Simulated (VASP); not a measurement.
# BiPO4 (P2_1) in VASP: single point with PBE

Aim: the single point of BiPO4 with PBE.

Program: VASP 6.6.1. These are calculated values, not measurements. Logs are shortened: lines on timing, memory, paths and dates and some standing lists are left out, and cuts for length are marked.

## Step 1: Starting point

It takes space group P2_1 (No. 4, monoclinic). Conventional cell: a = 4.710 Å, b = 7.060 Å, c = 4.880 Å, α = 90.00°, β = 96.30°, γ = 90.00°. Around Bi (site symmetry 1) lie 6 O at 2.39 to 2.60 Å. P (site symmetry 1) is surrounded by 4 O at 1.55 Å. O (site symmetry 1) has 1 P at 1.55 Å as nearest neighbours. O (site symmetry 1) has 1 P at 1.55 Å as nearest neighbours. O (site symmetry 1) is surrounded by 1 P at 1.55 Å. Around O (site symmetry 1) lie 1 P at 1.55 Å.

## Step 2: Single point, PBE

File INCAR:

```
SYSTEM = BiPO4
  PREC = Accurate
  ENCUT = 520
  EDIFF = 1E-6
  ISMEAR = 0
  SIGMA = 0.1
  LREAL = .FALSE.
  LASPH = .TRUE.
  NELM = 100
  ALGO = Fast
  ISIF = 2
  LWAVE = .FALSE.
  LCHARG = .FALSE.
  GGA = PE
  NBANDS = 56
```

File KPOINTS:

```
Automatic mesh
0
G
  4 4 4
  0 0 0
```

File POSCAR:

```
BiPO4
1.0
    4.7100040000      0.0000000000      0.0000000000
    0.0000000000      7.0600000000      0.0000000000
   -0.5355040000      0.0000000000      4.8505290000
Bi P O
2 2 8
Direct
    0.1750000000      0.0000000000      0.1440000000
    0.8250000000      0.5000000000      0.8560000000
    0.3250000000      0.5000000000      0.3100000000
    0.6750000000      0.0000000000      0.6900000000
    0.1250000000      0.6680000000      0.2200000000
    0.8750000000      0.1680000000      0.7800000000
    0.2570000000      0.3320000000      0.1080000000
    0.7430000000      0.8320000000      0.8920000000
    0.2780000000      0.4390000000      0.6070000000
    0.7220000000      0.9390000000      0.3930000000
    0.6400000000      0.5610000000      0.3000000000
    0.3600000000      0.0610000000      0.7000000000
```

Potentials or basis: VASP PAW PBE potentials, release 64 (Bi_d, P, O).

The run is started by

```
$ cat potpaw_PBE.64/Bi_d/POTCAR potpaw_PBE.64/P/POTCAR potpaw_PBE.64/O/POTCAR > POTCAR
$ mpirun -np 1 vasp_std > vasp.out
```

OUTCAR:

```text
SYSTEM = BiPO4
   PREC = Accurate
   ENCUT = 520
   EDIFF = 1E-6
   ISMEAR = 0
   LREAL = .FALSE.
   LASPH = .TRUE.
   NELM = 100
   ISIF = 2
   GGA = PE

 ion  position               nearest neighbor table
   1  0.175  0.000  0.144-   7 2.39   5 2.39   6 2.45  12 2.46   8 2.55  10 2.60  10 2.76  12 2.79
                             4 3.05   4 3.36   4 3.41
   2  0.825  0.500  0.856-   8 2.39   6 2.39   5 2.45  11 2.46   7 2.55   9 2.60   9 2.76  11 2.79
                             3 3.05   3 3.36   3 3.41
   3  0.325  0.500  0.310-   5 1.55  11 1.55   9 1.55   7 1.55   2 3.05   2 3.36   2 3.41
   4  0.675  0.000  0.690-   6 1.55  12 1.55  10 1.55   8 1.55   1 3.05   1 3.36   1 3.41
   5  0.125  0.668  0.220-   3 1.55   1 2.39   2 2.45
   6  0.875  0.168  0.780-   4 1.55   2 2.39   1 2.45
   7  0.257  0.332  0.108-   3 1.55   1 2.39   2 2.55
   8  0.743  0.832  0.892-   4 1.55   2 2.39   1 2.55
   9  0.278  0.439  0.607-   3 1.55   2 2.60   2 2.76
  10  0.722  0.939  0.393-   4 1.55   1 2.60   1 2.76
  11  0.640  0.561  0.300-   3 1.55   2 2.46   2 2.79
  12  0.360  0.061  0.700-   4 1.55   1 2.46   1 2.79

  LATTYP: Found a simple monoclinic cell.
 ALAT       =     4.7100040000
 B/A-ratio  =     1.4989371559
 C/A-ratio  =     1.0360924538
 COS(beta)  =    -0.1097344352

  Lattice vectors:

 A1 = (   4.7100040000,   0.0000000000,   0.0000000000)
 A2 = (   0.0000000000,   7.0600000000,   0.0000000000)
 A3 = (  -0.5355040000,   0.0000000000,   4.8505290000)

Analysis of symmetry for initial positions (statically):
=====================================================================
 Subroutine PRICEL returns:
 Original cell was already a primitive cell.

 Routine SETGRP: Setting up the symmetry group for a
 simple monoclinic supercell.

 Subroutine GETGRP returns: Found  2 space group operations
 (whereof  1 operations were pure point group operations)
 out of a pool of  4 trial point group operations.

The static configuration has the point symmetry C_1 .
 The point group associated with its full space group is C_2 .

Analysis of symmetry for dynamics (positions and initial velocities):
=====================================================================
 Subroutine PRICEL returns:
 Original cell was already a primitive cell.

 Routine SETGRP: Setting up the symmetry group for a
 simple monoclinic supercell.

 Subroutine GETGRP returns: Found  2 space group operations
 (whereof  1 operations were pure point group operations)
 out of a pool of  4 trial point group operations.

The dynamic configuration has the point symmetry C_1 .
 The point group associated with its full space group is C_2 .

 Subroutine INISYM returns: Found  2 space group operations
 (whereof  1 operations are pure point group operations),
 and found     1 'primitive' translations

----------------------------------------------------------------------------------------

                                     Primitive cell

  volume of cell :     161.2928

  direct lattice vectors                    reciprocal lattice vectors
     4.710004000  0.000000000  0.000000000     0.212314045  0.000000000  0.023439716
     0.000000000  7.060000000  0.000000000     0.000000000  0.141643059  0.000000000
    -0.535504000  0.000000000  4.850529000     0.000000000  0.000000000  0.206163080

  length of vectors
     4.710004000  7.060000000  4.879999602     0.213604012  0.141643059  0.206163080

  position of ions in fractional coordinates (direct lattice)
     0.175000000  0.000000000  0.144000000
     0.825000000  0.500000000  0.856000000
     0.325000000  0.500000000  0.310000000
     0.675000000  0.000000000  0.690000000
     0.125000000  0.668000000  0.220000000
     0.875000000  0.168000000  0.780000000
     0.257000000  0.332000000  0.108000000
     0.743000000  0.832000000  0.892000000
     0.278000000  0.439000000  0.607000000
     0.722000000  0.939000000  0.393000000
     0.640000000  0.561000000  0.300000000
     0.360000000  0.061000000  0.700000000

  ion indices of the primitive-cell ions
   primitive index   ion index
                 1           1
                 2           2
                 3           3
                 4           4
                 5           5
                 6           6
                 7           7
                 8           8
                 9           9
                10          10
                11          11
                12          12

----------------------------------------------------------------------------------------

 KPOINTS: Automatic mesh

Automatic generation of k-mesh.
 Grid dimensions read from file:
 generate k-points for:    4    4    4

 Generating k-lattice:

  Cartesian coordinates                     Fractional coordinates (reciprocal lattice)
     0.053078511  0.000000000  0.005859929     0.250000000  0.000000000  0.000000000
     0.000000000  0.035410765  0.000000000     0.000000000  0.250000000  0.000000000
     0.000000000  0.000000000  0.051540770     0.000000000  0.000000000  0.250000000

  Length of vectors
     0.053401003  0.035410765  0.051540770

  Shift w.r.t. Gamma in fractional coordinates (k-lattice)
     0.000000000  0.000000000  0.000000000

 Subroutine IBZKPT returns following result:
 ===========================================

 Found     30 irreducible k-points:

 Following reciprocal coordinates:
            Coordinates               Weight
  0.000000  0.000000  0.000000      1.000000
  0.250000  0.000000  0.000000      2.000000
  0.500000  0.000000  0.000000      1.000000
  0.000000  0.250000  0.000000      2.000000
  0.250000  0.250000  0.000000      4.000000
  0.500000  0.250000  0.000000      2.000000
[... 16 lines left out ...]
  0.250000  0.000000  0.500000      2.000000
  0.500000  0.000000  0.500000      1.000000
 [... further k-points ...]
   k-points           NKPTS =     30   k-points in BZ     NKDIM =     30   number of bands    NBANDS=     56
   number of dos      NEDOS =    301   number of ions     NIONS =     12
   total plane-waves  NPLWV =  69984
   dimension x,y,z NGX =    36 NGY =   54 NGZ =   36
   dimension x,y,z NGXF=    72 NGYF=  108 NGZF=   72
   ions per type =               2   2   8
   NGX,Y,Z   is equivalent  to a cutoff of  12.71, 12.72, 12.26 a.u.
   NGXF,Y,Z  is equivalent  to a cutoff of  25.41, 25.43, 24.53 a.u.
 SYSTEM =  BiPO4
   PREC   = accura    normal or accurate (medium, high low for compatibility)
   ISTART =      0    job   : 0-new  1-cont  2-samecut
   ICHARG =      2    charge: 1-file 2-atom 10-const
   ISPIN  =      1    spin polarized calculation?
   LNONCOLLINEAR =      F non collinear calculations
   LSORBIT =      F    spin-orbit coupling
   LASPH  =      T    aspherical Exc in radial PAW
   ENCUT  =  520.0 eV  38.22 Ry    6.18 a.u.   8.76 13.13  9.07*2*pi/ulx,y,z
   NELM   =    100;   NELMIN=  2; NELMDL= -5     # of ELM steps
   EDIFF  = 0.1E-05   stopping-criterion for ELM
   LREAL  =      F    real-space projection
   EDIFFG = 0.1E-04   stopping-criterion for IOM
   NSW    =      0    number of steps for IOM
   IBRION =     -1    ionic relax: 0-MD 1-quasi-New 2-CG
   NFREE  =      0    steps in history (QN), initial steepest desc. (CG)
   ISIF   =      2    stress and relaxation
   ISYM   =      2    0-nonsym 1-usesym 2-fastsym
   POTIM  = 0.5000    time-step for ionic-motion
   TEBEG  =    0.0;   TEEND  =   0.0 temperature during run
   PSTRESS=    0.0 pullay stress
   NELECT =      88.0000    total number of electrons
   NUPDOWN=      -1.0000    fix difference up-down
   EMIN   =  10.00;   EMAX   =-10.00  energy-range for DOS
   EFERMI =   0.00;   METHOD = LEGACY
   ISMEAR =     0;   SIGMA  =   0.10  broadening in eV -4-tet -1-fermi 0-gaus
   EFERMI_NEDOS =   21; number of points for ismear=-14 and -15
   IALGO  =     68    algorithm
   IMIX   =      4    mixing-type and parameters
     AMIX     =   0.40;   BMIX     =  1.00
     AMIX_MAG =   1.60;   BMIX_MAG =  1.00
  volume/ion in A,a.u.               =      13.44        90.70
  Fermi-wavevector in a.u.,A,eV,Ry     =   1.337716  2.527917 24.347421  1.789485
  Thomas-Fermi vector in A             =   2.466243
   LORBIT       =      0    0 simple, 1 ext, 2 COOP (PROOUT), +10 PAW based schemes
   GGA     = PE    functional components
   LHFCALC =     F    Hartree Fock is set to
   AEXX    =    0.0000 exact exchange contribution
   IVDW    =     0    specifies the selected vdW correction
   LEPSILON=     F    determine dielectric tensor
   LRPA    =     F    only Hartree local field effects (RPA)
 non-spin polarized calculation
 RMM-DIIS sequential band-by-band and
 Gauss-broadening in eV      SIGMA  =   0.10
  energy-cutoff  :      520.00
  volume of cell :      161.29
 maximum number of plane-waves:      4364
   NGX = 17   NGY = 27   NGZ = 19

 number of electron      88.0000011 magnetization

 Free energy of the ion-electron system (eV)
  ---------------------------------------------------
  ext. energy  EPLUGINS =         0.00000000
  ---------------------------------------------------
  free energy    TOTEN  =       -79.45245426 eV

  energy without entropy =      -79.45245426  energy(sigma->0) =      -79.45245426

 E-fermi :   4.6273     XC(G=0): -10.1384

 val. band max:        4.1045669446   @ k =   0.5000   0.0000   0.5000
 cond. band min:       6.8031655165   @ k =   0.0000   0.0000   0.5000
 fundamental gap:      2.6985985718
 Fermi energy:         4.6273258361

 k-point     1 :       0.0000    0.0000    0.0000
  band No.  band energies     occupation
      1     -18.4839      2.00000
      2     -18.4293      2.00000
      3     -18.4054      2.00000
      4     -18.3998      2.00000
      5     -18.3739      2.00000
      6     -18.3724      2.00000
[... 1405 lines left out ...]
     55      13.7086      0.00000
     56      14.2486      0.00000

 [... further k-points ...]

------------------------ aborting loop because EDIFF is reached ----------------------------------------

  FORCE on cell =-STRESS in cart. coord.  units (eV):
  Direction    XX          YY          ZZ          XY          YZ          ZX
  --------------------------------------------------------------------------------------
  -------------------------------------------------------------------------------------
  Total        3.4515715      4.5663475      2.0469383      0.0000000      0.0000000      3.7063370
  in kB       34.2856494     45.3591028     20.3329431      0.0000000      0.0000000     36.8163222
  external PRESSURE =      33.3258984 kB  Pullay stress =       0.0000000 kB

 VOLUME and BASIS-vectors are now :
 -----------------------------------------------------------------------------
  energy-cutoff  :      520.00
  volume of cell :      161.29
      direct lattice vectors                 reciprocal lattice vectors
     4.710004000  0.000000000  0.000000000     0.212314045  0.000000000  0.023439716
     0.000000000  7.060000000  0.000000000     0.000000000  0.141643059  0.000000000
    -0.535504000  0.000000000  4.850529000     0.000000000  0.000000000  0.206163080

 POSITION                                       TOTAL-FORCE (eV/Angst)
 -----------------------------------------------------------------------------------
      0.74714      0.00000      0.69848        -0.082539      0.074571      0.286242
      3.42736      3.53000      4.15205         0.082539      0.074571     -0.286242
      1.36475      3.53000      1.50366         0.734982     -0.190325      1.613417
      2.80975      0.00000      3.34687        -0.734982     -0.190325     -1.613417
      0.47094      4.71608      1.06712         0.549618     -0.154094     -0.991803
      3.70356      1.18608      3.78341        -0.549618     -0.154094      0.991803
      1.15264      2.34392      0.52386        -0.665652      0.290307      0.308746
      3.02186      5.87392      4.32667         0.665652      0.290307     -0.308746
      0.98433      3.09934      2.94427         0.235976      1.118484      0.148986
      3.19017      6.62934      1.90626        -0.235976      1.118484     -0.148986
      2.85375      3.96066      1.45516        -0.027120     -1.138942      0.021904
      1.32075      0.43066      3.39537         0.027120     -1.138942     -0.021904
 -----------------------------------------------------------------------------------
    total drift:                               -0.000000      0.000542      0.000000

  FREE ENERGIE OF THE ION-ELECTRON SYSTEM (eV)
  ---------------------------------------------------
  free  energy   TOTEN  =       -79.4524542562 eV

  energy  without entropy=      -79.4524542562  energy(sigma->0) =      -79.45245426
```

Run time: 6.2 min. Hardware: 1 thread of Intel Xeon Platinum 8259CL at 2.50GHz (Skylake/Cascade Lake), shared host; peak memory 0.38 GiB.

Results:

```yaml
Free_energy: -79.4525 eV
Pressure: 3.3 GPa
Largest_force: 1.783 eV/Å
Band_gap_on_the_k_mesh: 2.70 eV, indirect (least direct gap 3.00 eV)
```

Forces on the atoms (eV/Å):
```
Bi  -0.083  0.075  0.286
Bi   0.083  0.075 -0.286
P    0.735 -0.190  1.613
P   -0.735 -0.190 -1.613
O    0.550 -0.154 -0.992
O   -0.550 -0.154  0.992
O   -0.666  0.290  0.309
O    0.666  0.290 -0.309
O    0.236  1.118  0.149
O   -0.236  1.118 -0.149
O   -0.027 -1.139  0.022
O    0.027 -1.139 -0.022
```

Stress tensor (GPa, compression positive):
```
3.43 0.00 3.68
0.00 4.54 0.00
3.68 0.00 2.03
```

Caveat: spin-orbit coupling is left out, which as a rule narrows the gap of such compounds by several tenths of an eV; forces of over 1 eV/Å show positions far from the minimum, so gaps and moduli don't describe the material at rest.
